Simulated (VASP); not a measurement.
# CoO: G0W0, by functional and Hubbard U

CoO, I4/mmm (no. 139), 2 atoms in the cell.

| Functional | Hubbard U | Static dielectric constant, RPA | Mean Z within 1 eV of the Fermi level | Time (s) |
|---|---|---|---|---|
| PBE | – | 38.0 | 0.54 | 29 |
| PBE | Co shell d, U 3 | 66.1 | 0.61 | 39 |
| PBE | Co shell d, U 5 | 141.6 | 0.56 | 26 |
| HSE06 | – | 4.5 | – | 238 |

Limits: rows 1, 2, 3: the starting point has no gap, which spoils the screening, so the quasiparticle levels aren't sound; row 4: the mesh is coarse: neither the gap nor the screening is converged.

## Input of the first row

INCAR.step1:
```
SYSTEM = CoO
  ALGO = All
  EDIFF = 1E-8
  ENCUT = 500
  GGA = PE
  ISEARCH = 1
  ISMEAR = 0
  ISPIN = 2
  KPAR = 4
  LASPH = .TRUE.
  LCHARG = .FALSE.
  LMAXMIX = 4
  LORBIT = 11
  LREAL = .FALSE.
  LWAVE = .TRUE.
  MAGMOM = 2 0
  NELM = 150
  PREC = Accurate
  SIGMA = 0.05
```

INCAR.step2, as INCAR.step1 but for:
```
- ALGO = All
- ISEARCH = 1
- NELM = 150
+ ALGO = Exact
+ ISTART = 1
+ LOPTICS = .TRUE.
+ NBANDS = 56
+ NELM = 1
```

INCAR.step3, as INCAR.step2 but for:
```
- ALGO = Exact
- EDIFF = 1E-8
- LOPTICS = .TRUE.
- LWAVE = .TRUE.
- NELM = 1
+ ALGO = EVGW0
+ ENCUTGW = 130
+ LWAVE = .FALSE.
+ NBANDSGW = 16
+ NELMGW = 1
+ NOMEGA = 48
+ PRECFOCK = Fast
```

KPOINTS:
```
k-points
0
Gamma
  3 3 3
```

POSCAR:
```
CoO
1.0
   -1.5080000000      1.5080000000      2.1072475377
    1.5080000000     -1.5080000000      2.1072475377
    1.5080000000      1.5080000000     -2.1072475377
Co O
1 1
Direct
    0.0000000000      0.0000000000      0.0000000000
    0.5000000000      0.5000000000      0.0000000000
```

Commands (each step's output is kept before the next begins):
```
cat potpaw_PBE.64/Co_GW/POTCAR potpaw_PBE.64/O_GW/POTCAR > POTCAR
cp INCAR.step1 INCAR
mpirun -np 4 vasp_std > vasp.out
cp INCAR.step2 INCAR
mpirun -np 4 vasp_std > vasp.out
cp INCAR.step3 INCAR
mpirun -np 4 vasp_std > vasp.out
```

Changes of row 3 against the first:
```
(all steps)
+ LDAU = True
+ LDAUTYPE = 2
+ LDAUL = 2 -1
+ LDAUU = 5 0
+ LDAUJ = 0 0
```

VASP 6.6.1 took 29 s on 4 cores (Intel Xeon 6975P-C (Granite Rapids)), a shared host.
